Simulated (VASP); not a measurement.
# Sr2Cu3O5 (Immm) in VASP: single point with LDA

Aim: the single point of Sr2Cu3O5 with LDA.

Program: VASP 6.6.1. These are calculated values, not measurements. Logs are shortened: lines on timing, memory, paths and dates and some standing lists are left out, and cuts for length are marked.

## Step 1: The cell of the first run

It takes space group Immm (No. 71, orthorhombic). Conventional cell: a = 3.460 Å, b = 3.952 Å, c = 18.699 Å, α = 90.00°, β = 90.00°, γ = 90.00°. Cu (site symmetry mmm) has 4 O at 1.94 to 1.98 Å within 2.6 Å. Cu (site symmetry mm2) has 5 O at 1.98 to 2.16 Å within 2.6 Å. O (site symmetry mmm) has 2 Cu at 1.98 Å and 4 Sr at 2.63 Å and 4 O at 2.77 Å within 2.8 Å. Within 2.8 Å of O (site symmetry mm2) lie 2 Cu at 1.94 to 2.02 Å and 4 Sr at 2.63 Å and 2 O at 2.77 Å. O (site symmetry mm2) has 4 Cu at 1.98 to 2.16 Å within 2.6 Å. Within 3.5 Å of Sr (site symmetry mm2) lie 8 O at 2.63 to 2.74 Å and 9 Cu at 3.29 to 3.41 Å and 2 Sr at 3.46 Å.

## Step 2: Single point, LDA

INCAR

```
SYSTEM = Sr2Cu3O5
PREC     = Accurate       ! precision mode
ENCUT    = 520            ! plane-wave cutoff, eV
EDIFF    = 1E-6           ! SCF threshold, eV
ISMEAR   = -1             ! smearing method
SIGMA    = 0.1            ! smearing width, eV
LREAL    = .FALSE.        ! projectors in reciprocal space
LASPH    = .TRUE.         ! aspherical terms in the spheres
NELM     = 100            ! most SCF steps
ALGO     = Normal         ! electronic algorithm
ISIF     = 2              ! what is computed and relaxed
LWAVE    = .FALSE.        ! write WAVECAR
LCHARG   = .TRUE.         ! write CHGCAR
LVHAR    = .TRUE.       
NBANDS   = 52             ! bands
ISYM     = 0            
KPAR     = 4
```

KPOINTS

```
Automatic mesh
0
G
  12 10 5
  0 0 0
```

POSCAR

```
Sr2Cu3O5
1.0
    3.4597340000      0.0000000000      0.0000000000
    0.0000000000      3.9516200000      0.0000000000
    1.7298670000      1.9758100000      9.3494720000
Cu O Sr
3 5 2
Direct
    0.0000000000      0.0000000000      0.0000000000
    0.7879380000      0.7879380000      0.4241240000
    0.2120620000      0.2120620000      0.5758760000
    0.0000000000      0.5000000000      0.0000000000
    0.8961670000      0.8961670000      0.2076660000
    0.7808240000      0.2808240000      0.4383520000
    0.2191760000      0.7191760000      0.5616480000
    0.1038330000      0.1038330000      0.7923340000
    0.3942250000      0.3942250000      0.2115500000
    0.6057750000      0.6057750000      0.7884500000
```

Potentials or basis: VASP PAW LDA potentials, release 64 (Cu, O, Sr_sv).

The run is started by

```
$ cat potpaw_LDA.64/Cu/POTCAR potpaw_LDA.64/O/POTCAR potpaw_LDA.64/Sr_sv/POTCAR > POTCAR
$ mpirun -np 4 vasp_std > vasp.out
```

OUTCAR:

```text
SYSTEM = Sr2Cu3O5
   PREC = Accurate
   ENCUT = 520
   EDIFF = 1E-6
   ISMEAR = -1
   LREAL = .FALSE.
   LASPH = .TRUE.
   NELM = 100
   ISIF = 2
   ISYM = 0

 ion  position               nearest neighbor table
   1  0.000  0.000  0.000-   5 1.94   8 1.94   4 1.98   4 1.98  10 3.29  10 3.29   9 3.29  10 3.29
                            10 3.29   9 3.29   9 3.29   9 3.29
   2  0.788  0.788  0.424-   6 1.98   6 1.98   5 2.02   7 2.16   7 2.16   9 3.29   9 3.29   9 3.29
                             9 3.29  10 3.41
   3  0.212  0.212  0.576-   7 1.98   7 1.98   8 2.02   6 2.16   6 2.16  10 3.29  10 3.29  10 3.29
                            10 3.29   9 3.41
   4  0.000  0.500  0.000-   1 1.98   1 1.98   9 2.63  10 2.63  10 2.63   9 2.63
   5  0.896  0.896  0.208-   1 1.94   2 2.02   9 2.63   9 2.63   9 2.63   9 2.63
   6  0.781  0.281  0.438-   2 1.98   2 1.98   3 2.16   3 2.16   9 2.74   9 2.74
   7  0.219  0.719  0.562-   3 1.98   3 1.98   2 2.16   2 2.16  10 2.74  10 2.74
   8  0.104  0.104  0.792-   1 1.94   3 2.02  10 2.63  10 2.63  10 2.63  10 2.63
   9  0.394  0.394  0.212-   5 2.63   5 2.63   5 2.63   5 2.63   4 2.63   4 2.63   6 2.74   6 2.74
                             1 3.29   1 3.29   1 3.29   1 3.29   2 3.29   2 3.29   2 3.29   2 3.29
  10  0.606  0.606  0.788-   8 2.63   8 2.63   8 2.63   8 2.63   4 2.63   4 2.63   7 2.74   7 2.74
                             1 3.29   1 3.29   1 3.29   1 3.29   3 3.29   3 3.29   3 3.29   3 3.29

IMPORTANT INFORMATION: All symmetrisations will be switched off!
NOSYMM: (Re-)initialisation of all symmetry stuff for point group C_1.

----------------------------------------------------------------------------------------

                                     Primitive cell

  volume of cell :     127.8218

  direct lattice vectors                    reciprocal lattice vectors
     3.459734000  0.000000000  0.000000000     0.289039562  0.000000000 -0.053478956
     0.000000000  3.951620000  0.000000000     0.000000000  0.253060770 -0.053478956
     1.729867000  1.975810000  9.349472000     0.000000000  0.000000000  0.106957912

  length of vectors
     3.459734000  3.951620000  9.711276521     0.293945347  0.258649864  0.106957912

  position of ions in fractional coordinates (direct lattice)
     0.000000000  0.000000000  0.000000000
     0.787938000  0.787938000  0.424124000
     0.212062000  0.212062000  0.575876000
     0.000000000  0.500000000  0.000000000
     0.896167000  0.896167000  0.207666000
     0.780824000  0.280824000  0.438352000
     0.219176000  0.719176000  0.561648000
     0.103833000  0.103833000  0.792334000
     0.394225000  0.394225000  0.211550000
     0.605775000  0.605775000  0.788450000

  ion indices of the primitive-cell ions
   primitive index   ion index
                 1           1
                 2           2
                 3           3
                 4           4
                 5           5
                 6           6
                 7           7
                 8           8
                 9           9
                10          10

----------------------------------------------------------------------------------------

 KPOINTS: Automatic mesh

Automatic generation of k-mesh.
 Grid dimensions read from file:
 generate k-points for:   12   10    5

 Generating k-lattice:

  Cartesian coordinates                     Fractional coordinates (reciprocal lattice)
     0.024086630  0.000000000 -0.004456580     0.083333333  0.000000000 -0.000000000
     0.000000000  0.025306077 -0.005347896     0.000000000  0.100000000 -0.000000000
     0.000000000  0.000000000  0.021391582     0.000000000  0.000000000  0.200000000

  Length of vectors
     0.024495446  0.025864986  0.021391582

  Shift w.r.t. Gamma in fractional coordinates (k-lattice)
     0.000000000  0.000000000  0.000000000

 -----------------------------------------------------------------------------
|                                                                             |
|           W    W    AA    RRRRR   N    N  II  N    N   GGGG   !!!           |
|           W    W   A  A   R    R  NN   N  II  NN   N  G    G  !!!           |
|           W    W  A    A  R    R  N N  N  II  N N  N  G       !!!           |
|           W WW W  AAAAAA  RRRRR   N  N N  II  N  N N  G  GGG   !            |
|           WW  WW  A    A  R   R   N   NN  II  N   NN  G    G                |
|           W    W  A    A  R    R  N    N  II  N    N   GGGG   !!!           |
|                                                                             |
|     Your reciprocal lattice and k-lattice belong to different lattice       |
|     classes:                                                                |
|                                                                             |
|        The reciprocal lattice is face-centered orthorhombic,                |
|        whereas your k-lattice is triclinic.                                 |
|                                                                             |
|     Results are often still useful ...                                      |
|                                                                             |
 -----------------------------------------------------------------------------

 WARNING: IBZKPT: internal override: KBLOWUP is changed to .FALSE.
      ... skipping the blow-up phase ...

 Subroutine IBZKPT returns following result:
 ===========================================

 Found    302 irreducible k-points:

 Following reciprocal coordinates:
            Coordinates               Weight
  0.000000  0.000000  0.000000      1.000000
  0.083333  0.000000 -0.000000      2.000000
  0.166667  0.000000 -0.000000      2.000000
  0.250000  0.000000 -0.000000      2.000000
  0.333333  0.000000 -0.000000      2.000000
  0.416667  0.000000  0.000000      2.000000
[... 16 lines left out ...]
  0.250000  0.200000  0.000000      2.000000
  0.333333  0.200000 -0.000000      2.000000
 [... further k-points ...]
   k-points           NKPTS =    302   k-points in BZ     NKDIM =    302   number of bands    NBANDS=     52
   number of dos      NEDOS =    301   number of ions     NIONS =     10
   total plane-waves  NPLWV =  60480
   dimension x,y,z NGX =    28 NGY =   30 NGZ =   72
   dimension x,y,z NGXF=    56 NGYF=   60 NGZF=  144
   ions per type =               3   5   2
   NGX,Y,Z   is equivalent  to a cutoff of  13.45, 12.62, 12.33 a.u.
   NGXF,Y,Z  is equivalent  to a cutoff of  26.91, 25.24, 24.65 a.u.
 SYSTEM =  Sr2Cu3O5
   PREC   = accura    normal or accurate (medium, high low for compatibility)
   ISTART =      0    job   : 0-new  1-cont  2-samecut
   ICHARG =      2    charge: 1-file 2-atom 10-const
   ISPIN  =      1    spin polarized calculation?
   LNONCOLLINEAR =      F non collinear calculations
   LSORBIT =      F    spin-orbit coupling
   LASPH  =      T    aspherical Exc in radial PAW
   ENCUT  =  520.0 eV  38.22 Ry    6.18 a.u.   6.43  7.35 18.06*2*pi/ulx,y,z
   NELM   =    100;   NELMIN=  2; NELMDL= -5     # of ELM steps
   EDIFF  = 0.1E-05   stopping-criterion for ELM
   LREAL  =      F    real-space projection
   EDIFFG = 0.1E-04   stopping-criterion for IOM
   NSW    =      0    number of steps for IOM
   IBRION =     -1    ionic relax: 0-MD 1-quasi-New 2-CG
   NFREE  =      0    steps in history (QN), initial steepest desc. (CG)
   ISIF   =      2    stress and relaxation
   ISYM   =      0    0-nonsym 1-usesym 2-fastsym
   POTIM  = 0.5000    time-step for ionic-motion
   TEBEG  =    0.0;   TEEND  =   0.0 temperature during run
   PSTRESS=    0.0 pullay stress
   NELECT =      83.0000    total number of electrons
   NUPDOWN=      -1.0000    fix difference up-down
   EMIN   =  10.00;   EMAX   =-10.00  energy-range for DOS
   EFERMI =   0.00;   METHOD = LEGACY
   ISMEAR =    -1;   SIGMA  =   0.10  broadening in eV -4-tet -1-fermi 0-gaus
   EFERMI_NEDOS =   21; number of points for ismear=-14 and -15
   IALGO  =     38    algorithm
   IMIX   =      4    mixing-type and parameters
     AMIX     =   0.40;   BMIX     =  1.00
     AMIX_MAG =   1.60;   BMIX_MAG =  1.00
  volume/ion in A,a.u.               =      12.78        86.26
  Fermi-wavevector in a.u.,A,eV,Ry     =   1.417640  2.678951 27.343661  2.009702
  Thomas-Fermi vector in A             =   2.538849
   LORBIT       =      0    0 simple, 1 ext, 2 COOP (PROOUT), +10 PAW based schemes
   GGA     = CA    functional components
   LHFCALC =     F    Hartree Fock is set to
   AEXX    =    0.0000 exact exchange contribution
   IVDW    =     0    specifies the selected vdW correction
   LEPSILON=     F    determine dielectric tensor
   LRPA    =     F    only Hartree local field effects (RPA)
 non-spin polarized calculation
  energy-cutoff  :      520.00
  volume of cell :      127.82
 maximum number of plane-waves:      3468
 NGX is ok and might be reduce to    28
   NGX = 13   NGY = 15   NGZ = 37

 number of electron      83.0000005 magnetization

 Free energy of the ion-electron system (eV)
  ---------------------------------------------------
  ext. energy  EPLUGINS =         0.00000000
  ---------------------------------------------------
  free energy    TOTEN  =       -61.74347513 eV

  energy without entropy =      -61.58753922  energy(sigma->0) =      -61.66550717

 E-fermi :   3.6569     XC(G=0): -11.4964

 val. band max:        3.6483500305   @ k =  -0.1667  -0.4000   0.2000
 cond. band min:       3.6726934842   @ k =   0.1667   0.3000   0.2000
 fundamental gap:      0.0243434537
 Fermi energy:         3.6569195703

 k-point     1 :       0.0000    0.0000    0.0000
  band No.  band energies     occupation
      1     -29.4374      2.00000
      2     -29.4256      2.00000
      3     -14.6379      2.00000
      4     -13.9253      2.00000
      5     -13.6225      2.00000
      6     -13.0355      2.00000
[... 44 lines left out ...]
     51      10.4928      0.00000
     52      10.6944      0.00000
[... 1263 lines left out ...]
     51      11.1176      0.00000
     52      11.4532      0.00000

 [... further k-points ...]

------------------------ aborting loop because EDIFF is reached ----------------------------------------

  FORCE on cell =-STRESS in cart. coord.  units (eV):
  Direction    XX          YY          ZZ          XY          YZ          ZX
  --------------------------------------------------------------------------------------
  -------------------------------------------------------------------------------------
  Total       -6.6146942     -8.9839379     -8.5234862      0.0001294     -0.0002680     -0.0001663
  in kB      -82.9116173   -112.6088056   -106.8372931      0.0016223     -0.0033590     -0.0020841
  external PRESSURE =    -100.7859053 kB  Pullay stress =       0.0000000 kB

 VOLUME and BASIS-vectors are now :
 -----------------------------------------------------------------------------
  energy-cutoff  :      520.00
  volume of cell :      127.82
      direct lattice vectors                 reciprocal lattice vectors
     3.459734000  0.000000000  0.000000000     0.289039562  0.000000000 -0.053478956
     0.000000000  3.951620000  0.000000000     0.000000000  0.253060770 -0.053478956
     1.729867000  1.975810000  9.349472000     0.000000000  0.000000000  0.106957912

 POSITION                                       TOTAL-FORCE (eV/Angst)
 -----------------------------------------------------------------------------------
      0.00000      0.00000      0.00000         0.000001     -0.000000     -0.000093
      3.45973      3.95162      3.96534        -0.000272      0.000561      0.072747
      1.72987      1.97581      5.38414         0.000273     -0.000561     -0.072619
      0.00000      1.97581      0.00000         0.000001      0.000000      0.000037
      3.45973      3.95162      1.94157         0.000326      0.000341     -0.066848
      3.45973      1.97581      4.09836        -0.000287      0.000272      0.177469
      1.72987      3.95162      5.25111         0.000285     -0.000274     -0.177542
      1.72987      1.97581      7.40790        -0.000327     -0.000338      0.066677
      1.72987      1.97581      1.97788         0.000012      0.000003     -0.032437
      3.45973      3.95162      7.37159        -0.000013     -0.000004      0.032610
 -----------------------------------------------------------------------------------
    total drift:                               -0.000000      0.000002     -0.000297

  FREE ENERGIE OF THE ION-ELECTRON SYSTEM (eV)
  ---------------------------------------------------
  free  energy   TOTEN  =       -61.7434751254 eV

  energy  without entropy=      -61.5875392215  energy(sigma->0) =      -61.66550717
```

Run time: 12 min. Hardware: 4 MPI ranks of Intel Xeon Platinum 8488C (Sapphire Rapids), shared host; peak memory 1.4 GiB.

Results:

| Quantity | Value |
| --- | --- |
| Free energy | -61.7435 eV |
| Pressure | -10.1 GPa |
| Largest force | 0.178 eV/Å |
| Band gap on the k mesh | zero (an odd number of electrons rules out a gap without spin polarisation) |

Forces in eV/Å, atoms in the order of the input:
```
Cu   0.000  0.000  0.000
Cu   0.000  0.001  0.073
Cu   0.000 -0.001 -0.073
O    0.000  0.000  0.000
O    0.000  0.000 -0.067
O    0.000  0.000  0.177
O    0.000  0.000 -0.178
O    0.000  0.000  0.067
Sr   0.000  0.000 -0.032
Sr   0.000  0.000  0.033
```

Caveat: the cell stands under tension; an odd number of electrons without spin polarisation forces a metal; a magnetic or distorted state may lie lower; semilocal functionals often make such compounds metallic where correlation or magnetic order opens a gap, which also shifts bond lengths. With open d or f shells a metallic result of LDA can be an artefact of self-interaction; +U or a hybrid may open a gap.

The gap in the log of VASP goes by the Fermi energy; the results here count the filled bands.